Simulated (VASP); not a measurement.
A run of VASP 6.6.1:

The input INCAR:

```
SYSTEM = Ta4In3O16
PREC = Accurate
ENCUT = 520
EDIFF = 1E-6
ISMEAR = -1
SIGMA = 0.05
LREAL = Auto
LASPH = .True.
NELM = 100
ALGO = Fast
ISIF = 2
LWAVE = .False.
LCHARG = .False.
GGA = PE
NBANDS = 106
```

File KPOINTS:

```
regular mesh
0
Gamma
  2 3 3
  0 0 0
```

The input POSCAR:

```
Ta4In3O16
1.0
    9.7412320000      0.0000000000      0.0000000000
    0.0000000000      5.8233920000      0.0000000000
   -0.1293320000      0.0000000000      5.1986340000
O Ta In
16 4 3
Direct
    0.1154177772      0.1159892722      0.6277591383
    0.3767839740      0.1037350740      0.9055307606
    0.3922800732      0.8619024788      0.3983948476
    0.1420213110      0.8637646238      0.1043789580
    0.1537010878      0.3990790934      0.0769025094
    0.3554345411      0.3716892148      0.4466746457
    0.3761010803      0.5749727994      0.9581068796
    0.1546641476      0.6098871585      0.5968773720
    0.6079760999      0.1405804383      0.5992116391
    0.8539832544      0.1306844877      0.8985479647
    0.8929617366      0.8655838384      0.3997111549
    0.6264412754      0.8988496739      0.0946231260
    0.6269584997      0.4270629557      0.0461076891
    0.8363822790      0.3974540955      0.4133147284
    0.8542791003      0.6153719344      0.9198412506
    0.6406700284      0.6319823567      0.5522096766
    0.2523515031      0.6529637709      0.2763085457
    0.2419718683      0.3165158725      0.7597509269
    0.7600851636      0.6859136393      0.2484529590
    0.7454480379      0.3467094436      0.7347855225
   -0.0052133370      0.8712492650      0.8016088457
    0.5002124253      0.1784473723      0.2408938579
    0.4989612874      0.8233139723      0.7601804628
```

Potentials or basis: VASP PAW PBE potentials, release 64 (O, Ta_pv, In_d).

Run with:

```console
$ cat potpaw_PBE.64/O/POTCAR potpaw_PBE.64/Ta_pv/POTCAR potpaw_PBE.64/In_d/POTCAR > POTCAR
$ mpirun -np 1 vasp_std > vasp.out
```

Hardware: 1 thread of Intel(R) Xeon(R) Platinum 8488C (Sapphire Rapids), on a shared host.

**Question.** Estimate the wall time of this run.

**Answer.** It took 14 min on 1 thread of Intel(R) Xeon(R) Platinum 8488C (Sapphire Rapids) (shared host), peak memory 0.47 GiB. Counts: scf iterations 23, k points 10.
